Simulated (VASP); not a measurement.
# ZrNbN2 (P1) in VASP: notebook

The runs below take ZrNbN2 through single point, with r2SCAN.

Everything below comes from runs of VASP 6.6.1. Logs are shortened: lines on timing, memory, paths and dates and some standing lists are left out, and cuts for length are marked.

**1. The cell of the first run**

The typed cell holds 4 atoms: a = 5.497 Å, b = 5.497 Å, c = 5.497 Å, α = 34.10°, β = 34.10°, γ = 34.10°.

**2. Single point, r2SCAN**

Contents of POSCAR:

```
ZrNbN2
1.0
    1.6116010600      0.9304583000      5.1727025500
   -1.6116010600      0.9304583000      5.1727025500
    0.0000000000     -1.8609166100      5.1727025500
Zr Nb N
1 1 2
Direct
    0.4830802469      0.5271049222      0.4990367509
    0.0604708438     -0.0596569703     -0.0237969727
    0.7737410953      0.7356652362      0.7642759630
    0.2936899292      0.2216404683      0.2468744899
```

Contents of INCAR.step1:

```
SYSTEM = ZrNbN2
ALGO     = Normal         ! electronic algorithm
EDIFF    = 1E-4           ! SCF threshold, eV
ENCUT    = 520            ! plane-wave cutoff, eV
GGA      = PE             ! functional
ISMEAR   = 1              ! smearing method
LASPH    = .True.         ! aspherical terms in the spheres
LCHARG   = .False.        ! write CHGCAR
LREAL    = .False.        ! projectors in reciprocal space
LWAVE    = .True.         ! write WAVECAR
NBANDS   = 26             ! bands
NELM     = 80             ! most SCF steps
PREC     = Accurate       ! precision mode
SIGMA    = 0.1            ! smearing width, eV
```

Contents of INCAR.step2:

```
SYSTEM = ZrNbN2
ALGO     = Normal         ! electronic algorithm
EDIFF    = 1E-6           ! SCF threshold, eV
ENCUT    = 520            ! plane-wave cutoff, eV
ISIF     = 2              ! what is computed and relaxed
ISMEAR   = 1              ! smearing method
ISTART   = 1            
LASPH    = .True.         ! aspherical terms in the spheres
LCHARG   = .False.        ! write CHGCAR
LMIXTAU  = .True.       
LREAL    = .False.        ! projectors in reciprocal space
LWAVE    = .False.        ! write WAVECAR
METAGGA  = R2SCAN         ! meta-GGA
NBANDS   = 26             ! bands
NELM     = 80             ! most SCF steps
PREC     = Accurate       ! precision mode
SIGMA    = 0.1            ! smearing width, eV
```

Contents of KPOINTS:

```
k-points
0
Gamma
  7 7 7
  0 0 0
```

Potentials or basis: VASP PAW PBE potentials, release 64 (Zr_sv, Nb_sv, N).

On the command line:

```sh
> cat potpaw_PBE.64/Zr_sv/POTCAR potpaw_PBE.64/Nb_sv/POTCAR potpaw_PBE.64/N/POTCAR > POTCAR
> cp INCAR.step1 INCAR
> mpirun -np 1 vasp_std > vasp.out
> cp INCAR.step2 INCAR
> mpirun -np 1 vasp_std > vasp.out
```

OUTCAR:

```text
SYSTEM = ZrNbN2
   EDIFF = 1E-6
   ENCUT = 520
   ISIF = 2
   ISMEAR = 1
   ISTART = 1
   LASPH = .True.
   LREAL = .False.
   METAGGA = R2SCAN
   NELM = 80
   PREC = Accurate

 ion  position               nearest neighbor table
   1  0.483  0.527  0.499-   3 2.14   4 2.15   3 2.20   4 2.28   3 2.33   4 2.41   2 2.91   2 3.08
                             2 3.19   2 3.21   2 3.31   2 3.47
   2  0.060  0.940  0.976-   4 2.12   4 2.15   4 2.24   3 2.30   1 2.91   1 3.08   1 3.19   1 3.21
                             1 3.31   1 3.47
   3  0.774  0.736  0.764-   1 2.14   1 2.20   2 2.30   1 2.33
   4  0.294  0.222  0.247-   2 2.12   2 2.15   1 2.15   2 2.24   1 2.28   1 2.41

  LATTYP: Found a trigonal (rhomboedric) cell.
 ALAT       =     5.4972595259
 COS(alpha) =     0.8281092124

  Lattice vectors:

 A1 = (   1.6116010600,   0.9304583000,   5.1727025500)
 A2 = (  -1.6116010600,   0.9304583000,   5.1727025500)
 A3 = (   0.0000000000,  -1.8609166100,   5.1727025500)

Analysis of symmetry for initial positions (statically):
=====================================================================
 Subroutine PRICEL returns:
 Original cell was already a primitive cell.

 Routine SETGRP: Setting up the symmetry group for a
 trigonal (rhombohedral) supercell.

 Subroutine GETGRP returns: Found  1 space group operations
 (whereof  1 operations were pure point group operations)
 out of a pool of 12 trial point group operations.

The static configuration has the point symmetry C_1 .

Analysis of symmetry for dynamics (positions and initial velocities):
=====================================================================
 Subroutine PRICEL returns:
 Original cell was already a primitive cell.

 Routine SETGRP: Setting up the symmetry group for a
 trigonal (rhombohedral) supercell.

 Subroutine GETGRP returns: Found  1 space group operations
 (whereof  1 operations were pure point group operations)
 out of a pool of 12 trial point group operations.

The dynamic configuration has the point symmetry C_1 .

 Subroutine INISYM returns: Found  1 space group operations
 (whereof  1 operations are pure point group operations),
 and found     1 'primitive' translations

----------------------------------------------------------------------------------------

                                     Primitive cell

  volume of cell :      46.5397

  direct lattice vectors                    reciprocal lattice vectors
     1.611601060  0.930458300  5.172702550     0.310250478  0.179123198  0.064440847
    -1.611601060  0.930458300  5.172702550    -0.310250478  0.179123198  0.064440847
     0.000000000 -1.860916610  5.172702550     0.000000000 -0.358246396  0.064440847

  length of vectors
     5.497259526  5.497259526  5.497259526     0.363996019  0.363996019  0.363996020

  position of ions in fractional coordinates (direct lattice)
     0.483080247  0.527104922  0.499036751
     0.060470844  0.940343030  0.976203027
     0.773741095  0.735665236  0.764275963
     0.293689929  0.221640468  0.246874490

  ion indices of the primitive-cell ions
   primitive index   ion index
                 1           1
                 2           2
                 3           3
                 4           4

----------------------------------------------------------------------------------------

 KPOINTS: k-points

Automatic generation of k-mesh.
 Grid dimensions read from file:
 generate k-points for:    7    7    7

 Generating k-lattice:

  Cartesian coordinates                     Fractional coordinates (reciprocal lattice)
     0.044321497  0.025589028  0.009205835     0.142857143 -0.000000000 -0.000000000
    -0.044321497  0.025589028  0.009205835    -0.000000000  0.142857143 -0.000000000
     0.000000000 -0.051178057  0.009205835    -0.000000000 -0.000000000  0.142857143

  Length of vectors
     0.051999431  0.051999431  0.051999431

  Shift w.r.t. Gamma in fractional coordinates (k-lattice)
     0.000000000  0.000000000  0.000000000

 Subroutine IBZKPT returns following result:
 ===========================================

 Found    172 irreducible k-points:

 Following reciprocal coordinates:
            Coordinates               Weight
  0.000000  0.000000  0.000000      1.000000
  0.142857  0.000000  0.000000      2.000000
  0.000000  0.142857  0.000000      2.000000
 -0.000000 -0.000000  0.142857      2.000000
  0.285714  0.000000  0.000000      2.000000
  0.000000  0.285714  0.000000      2.000000
[... 16 lines left out ...]
 -0.142857 -0.428571  0.000000      2.000000
  0.142857  0.000000  0.428571      2.000000
 [... further k-points ...]
   k-points           NKPTS =    172   k-points in BZ     NKDIM =    172   number of bands    NBANDS=     26
   number of dos      NEDOS =    301   number of ions     NIONS =      4
   total plane-waves  NPLWV =  74088
   dimension x,y,z NGX =    42 NGY =   42 NGZ =   42
   dimension x,y,z NGXF=    84 NGYF=   84 NGZF=   84
[... 67 lines left out ...]
 Fermi energy:        12.4674718211

 k-point     1 :       0.0000    0.0000    0.0000
  band No.  band energies     occupation
      1     -45.4272      2.00000
      2     -38.8093      2.00000
      3     -20.9655      2.00000
      4     -20.5875      2.00000
      5     -20.5743      2.00000
      6     -16.4200      2.00000
[... 18 lines left out ...]
     25      15.6385      0.00000
     26      17.9673      0.00000

 k-point     2 :       0.1429    0.0000    0.0000
  band No.  band energies     occupation
      1     -45.4159      2.00000
      2     -38.7896      2.00000
      3     -20.9356      2.00000
      4     -20.6968      2.00000
      5     -20.5989      2.00000
      6     -16.3922      2.00000
[... 18 lines left out ...]
     25      16.8268      0.00000
     26      18.4707      0.00000

 k-point     3 :       0.0000    0.1429    0.0000
  band No.  band energies     occupation
      1     -45.4158      2.00000
      2     -38.7895      2.00000
      3     -20.9358      2.00000
      4     -20.6927      2.00000
      5     -20.6048      2.00000
      6     -16.3902      2.00000
[... 18 lines left out ...]
     25      17.0032      0.00000
     26      18.5763      0.00000

 k-point     4 :      -0.0000   -0.0000    0.1429
  band No.  band energies     occupation
      1     -45.4158      2.00000
      2     -38.7894      2.00000
      3     -20.9352      2.00000
      4     -20.6867      2.00000
      5     -20.6108      2.00000
      6     -16.3919      2.00000
[... 18 lines left out ...]
     25      16.8723      0.00000
     26      18.5201      0.00000

 k-point     5 :       0.2857    0.0000    0.0000
  band No.  band energies     occupation
      1     -45.3903      2.00000
      2     -38.7448      2.00000
      3     -20.9559      2.00000
      4     -20.8498      2.00000
      5     -20.6523      2.00000
      6     -16.4747      2.00000
[... 18 lines left out ...]
     25      17.4634      0.00000
     26      19.5567      0.00000

 k-point     6 :       0.0000    0.2857    0.0000
  band No.  band energies     occupation
      1     -45.3900      2.00000
      2     -38.7447      2.00000
      3     -20.9572      2.00000
      4     -20.8475      2.00000
      5     -20.6591      2.00000
      6     -16.4759      2.00000
[... 427 lines left out ...]
 k-point    21 :      -0.4286   -0.0000   -0.1429
  band No.  band energies     occupation
      1     -45.3742      2.00000
      2     -38.7168      2.00000
      3     -21.0521      2.00000
      4     -20.8158      2.00000
      5     -20.7356      2.00000
      6     -16.6265      2.00000
[... 18 lines left out ...]
     25      18.1191      0.00000
     26      19.2559      0.00000

 k-point    22 :       0.0000    0.4286    0.1429
  band No.  band energies     occupation
      1     -45.3740      2.00000
      2     -38.7167      2.00000
      3     -21.0542      2.00000
      4     -20.8117      2.00000
      5     -20.7403      2.00000
      6     -16.6305      2.00000
[... 18 lines left out ...]
     25      18.3370      0.00000
     26      19.0078      0.00000

 k-point    23 :      -0.1429   -0.4286    0.0000
  band No.  band energies     occupation
      1     -45.3739      2.00000
      2     -38.7163      2.00000
      3     -21.0533      2.00000
      4     -20.8129      2.00000
      5     -20.7444      2.00000
      6     -16.6343      2.00000
[... 18 lines left out ...]
     25      18.3029      0.00000
     26      19.3000      0.00000

 k-point    24 :       0.1429    0.0000    0.4286
  band No.  band energies     occupation
      1     -45.3739      2.00000
      2     -38.7161      2.00000
      3     -21.0484      2.00000
      4     -20.8106      2.00000
      5     -20.7486      2.00000
      6     -16.6348      2.00000
[... 18 lines left out ...]
     25      18.2772      0.00000
     26      19.1765      0.00000

 [... further k-points ...]

------------------------ aborting loop because EDIFF is reached ----------------------------------------

  FORCE on cell =-STRESS in cart. coord.  units (eV):
  Direction    XX          YY          ZZ          XY          YZ          ZX
  --------------------------------------------------------------------------------------
  -------------------------------------------------------------------------------------
  Total       -0.4272158     -0.1273561      0.6713978     -0.7220983     -0.1101101     -1.0941233
  in kB      -14.7073567     -4.3843688     23.1135847    -24.8590010     -3.7906587    -37.6663573
  external PRESSURE =       1.3406197 kB  Pullay stress =       0.0000000 kB

 VOLUME and BASIS-vectors are now :
 -----------------------------------------------------------------------------
  energy-cutoff  :      520.00
  volume of cell :       46.54
      direct lattice vectors                 reciprocal lattice vectors
     1.611601060  0.930458300  5.172702550     0.310250478  0.179123198  0.064440847
    -1.611601060  0.930458300  5.172702550    -0.310250478  0.179123198  0.064440847
     0.000000000 -1.860916610  5.172702550     0.000000000 -0.358246396  0.064440847

 POSITION                                       TOTAL-FORCE (eV/Angst)
 -----------------------------------------------------------------------------------
     -0.07095      0.01127      7.80676         1.418960     -0.357601     -0.150082
     -1.41800     -0.88542     10.22652        -0.617827     -0.262801      2.243501
      0.06136     -0.01781     11.76108        -0.177523      0.340878     -1.581469
      0.11611      0.02008      3.94266        -0.623610      0.279524     -0.511950
 -----------------------------------------------------------------------------------
    total drift:                               -0.000053      0.000014     -0.000168

  FREE ENERGIE OF THE ION-ELECTRON SYSTEM (eV)
  ---------------------------------------------------
  free  energy   TOTEN  =       -71.7588238262 eV

  energy  without entropy=      -71.7581043593  energy(sigma->0) =      -71.75858400
```

Wall time 28 min (1 thread of AMD EPYC 7R13, shared host); peak memory 0.42 GiB.

What came out:

```
Free energy            : -71.7588 eV
Pressure               : 0.1 GPa
Largest force          : 2.342 eV/Å
Band gap on the k mesh : zero (an odd number of electrons rules out a gap without spin polarisation)
```

Forces in eV/Å, atoms in the order of the input:
```
Zr   1.419 -0.358 -0.150
Nb  -0.618 -0.263  2.244
N   -0.178  0.341 -1.581
N   -0.624  0.280 -0.512
```

Caveat: the PAW data sets were made with another functional, which shifts forces and pressure a little; an odd number of electrons without spin polarisation forces a metal; a magnetic or distorted state may lie lower.

**3. Single point, r2SCAN**

Contents of POSCAR:

```
ZrNbN2
1.0
    1.6116010600      0.9304583000      5.1727025500
   -1.6116010600      0.9304583000      5.1727025500
    0.0000000000     -1.8609166100      5.1727025500
Zr Nb N
1 1 2
Direct
    0.4882661785      0.5198327279      0.5007207770
    0.0591088496     -0.0555129292     -0.0203565045
    0.7724043407      0.7358680178      0.7610800562
    0.2912031829      0.2245658286      0.2449459533
```

Contents of INCAR.step1:

```
SYSTEM = ZrNbN2
ALGO = Normal
EDIFF = 1E-4
ENCUT = 520
GGA = PE
ISMEAR = 1
LASPH = .True.
LCHARG = .False.
LREAL = .False.
LWAVE = .True.
NBANDS = 26
NELM = 80
PREC = Accurate
SIGMA = 0.1
```

Contents of INCAR.step2:

```
SYSTEM = ZrNbN2
ALGO = Normal
EDIFF = 1E-6
ENCUT = 520
ISIF = 2
ISMEAR = 1
ISTART = 1
LASPH = .True.
LCHARG = .True.
LELF = .True.
LMIXTAU = .True.
LREAL = .False.
LVHAR = .True.
LWAVE = .False.
METAGGA = R2SCAN
NBANDS = 26
NELM = 80
PREC = Accurate
SIGMA = 0.1
```

KPOINTS is that of step 2.

Potentials or basis: VASP PAW PBE potentials, release 64 (Zr_sv, Nb_sv, N).

On the command line:

```sh
> cat potpaw_PBE.64/Zr_sv/POTCAR potpaw_PBE.64/Nb_sv/POTCAR potpaw_PBE.64/N/POTCAR > POTCAR
> cp INCAR.step1 INCAR
> mpirun -np 1 vasp_std > vasp.out
> cp INCAR.step2 INCAR
> mpirun -np 1 vasp_std > vasp.out
```

Wall time 29 min (1 thread of AMD EPYC 7R13, shared host); peak memory 0.42 GiB.

Results (log left out):

```
Free energy            : -71.8945 eV
Pressure               : -2.0 GPa
Largest force          : 1.711 eV/Å
Band gap on the k mesh : zero (an odd number of electrons rules out a gap without spin polarisation)
```

Forces in eV/Å, atoms in the order of the input:
```
Zr   1.058 -0.180 -0.028
Nb  -0.597 -0.216  1.589
N   -0.018  0.319 -1.208
N   -0.443  0.077 -0.353
```

Stress tensor (GPa, compression positive):
```
-3.08 -1.85 -2.56
-1.85 -2.60 -0.26
-2.56 -0.26 -0.27
```

Levels at points of the mesh, in eV from the Fermi level:
```
           k point  band 14  band 15  band 16  band 17  band 18  band 19  band 20  band 21
(0.00, 0.00, 0.00)    -3.46    -3.32    -3.23    -1.18    -1.10    -0.67     0.79     1.09
```

Caveat: the PAW data sets were made with another functional, which shifts forces and pressure a little; an odd number of electrons without spin polarisation forces a metal; a magnetic or distorted state may lie lower.

**4. Single point, r2SCAN**

Contents of POSCAR:

```
ZrNbN2
1.0
    1.6116010600      0.9304583000      5.1727025500
   -1.6116010600      0.9304583000      5.1727025500
    0.0000000000     -1.8609166100      5.1727025500
Zr Nb N
1 1 2
Direct
    0.5039206984      0.5003504383      0.5042875677
    0.0526698068     -0.0420291164     -0.0106533077
    0.7710108091      0.7350922056      0.7507708342
    0.2833823954      0.2313405780      0.2419854720
```

Contents of INCAR.step1:

```
SYSTEM = ZrNbN2
ALGO = Normal
EDIFF = 1E-4
ENCUT = 520
GGA = PE
ISMEAR = 1
LASPH = .TRUE.
LCHARG = .FALSE.
LREAL = .FALSE.
LWAVE = .TRUE.
NBANDS = 26
NELM = 80
PREC = Accurate
SIGMA = 0.1
```

Contents of INCAR.step2:

```
SYSTEM = ZrNbN2
ALGO = Normal
EDIFF = 1E-7
ENCUT = 520
ISIF = 2
ISMEAR = 1
ISTART = 1
LASPH = .TRUE.
LCHARG = .FALSE.
LMIXTAU = .TRUE.
LREAL = .FALSE.
LWAVE = .FALSE.
METAGGA = R2SCAN
NBANDS = 26
NELM = 80
PREC = Accurate
SIGMA = 0.1
```

Contents of KPOINTS:

```
k-points
0
G
  7 7 7
  0 0 0
```

On the command line:

```sh
> cat potpaw_PBE.64/Zr_sv/POTCAR potpaw_PBE.64/Nb_sv/POTCAR potpaw_PBE.64/N/POTCAR > POTCAR
> cp INCAR.step1 INCAR
> mpirun -np 1 vasp_std > vasp.out
> cp INCAR.step2 INCAR
> mpirun -np 1 vasp_std > vasp.out
```

It took 32 min on 1 thread of AMD EPYC 7R13, shared host; peak memory 0.42 GiB.

It converged, with:

```yaml
Free_energy: -72.0828 eV
Pressure: -5.5 GPa
Largest_force: 0.584 eV/Å
Band_gap_on_the_k_mesh: zero (an odd number of electrons rules out a gap without spin polarisation)
```

Forces in eV/Å, atoms in the order of the input:
```
Zr   0.317  0.116 -0.084
Nb  -0.526 -0.060  0.247
N    0.266  0.147 -0.188
N   -0.057 -0.204  0.025
```

Stress tensor (GPa, compression positive):
```
-6.04 -0.58 -0.66
-0.58 -6.00 -0.05
-0.66 -0.05 -4.35
```

Levels at points of the mesh, in eV from the Fermi level:
```csv
k point,band 15,band 16,band 17,band 18,band 19,band 20
"(0.00, 0.00, 0.00)",-3.23,-3.13,-1.23,-1.22,-1.01,0.76
```

Caveat: the cell stands under tension; the PAW data sets were made with another functional, which shifts forces and pressure a little; an odd number of electrons without spin polarisation forces a metal; a magnetic or distorted state may lie lower.

**5. Summary**

| cell | gap on the mesh (eV) | pressure (GPa) | largest force (eV/Å) |
| --- | --- | --- | --- |
| as given, atomic positions A | none | 0.1 | 2.34 |
| as given, atomic positions B | none | -2.0 | 1.71 |
| as given, atomic positions C | none | -5.5 | 0.58 |

Alike in all rows: task single point; level r2SCAN; potentials or basis VASP PAW PBE potentials, release 64 (Zr_sv, Nb_sv, N); no spin polarisation; k mesh 7 × 7 × 7; cutoff (eV) 520; smearing methfessel-paxton 0.1 eV.

Caveats: the PAW data sets were made with another functional, which shifts forces and pressure a little; an odd number of electrons without spin polarisation forces a metal; a magnetic or distorted state may lie lower; the cell stands under tension (at least some runs).

Total energies depend on the potentials used, so only differences within one code and one set of settings carry meaning.
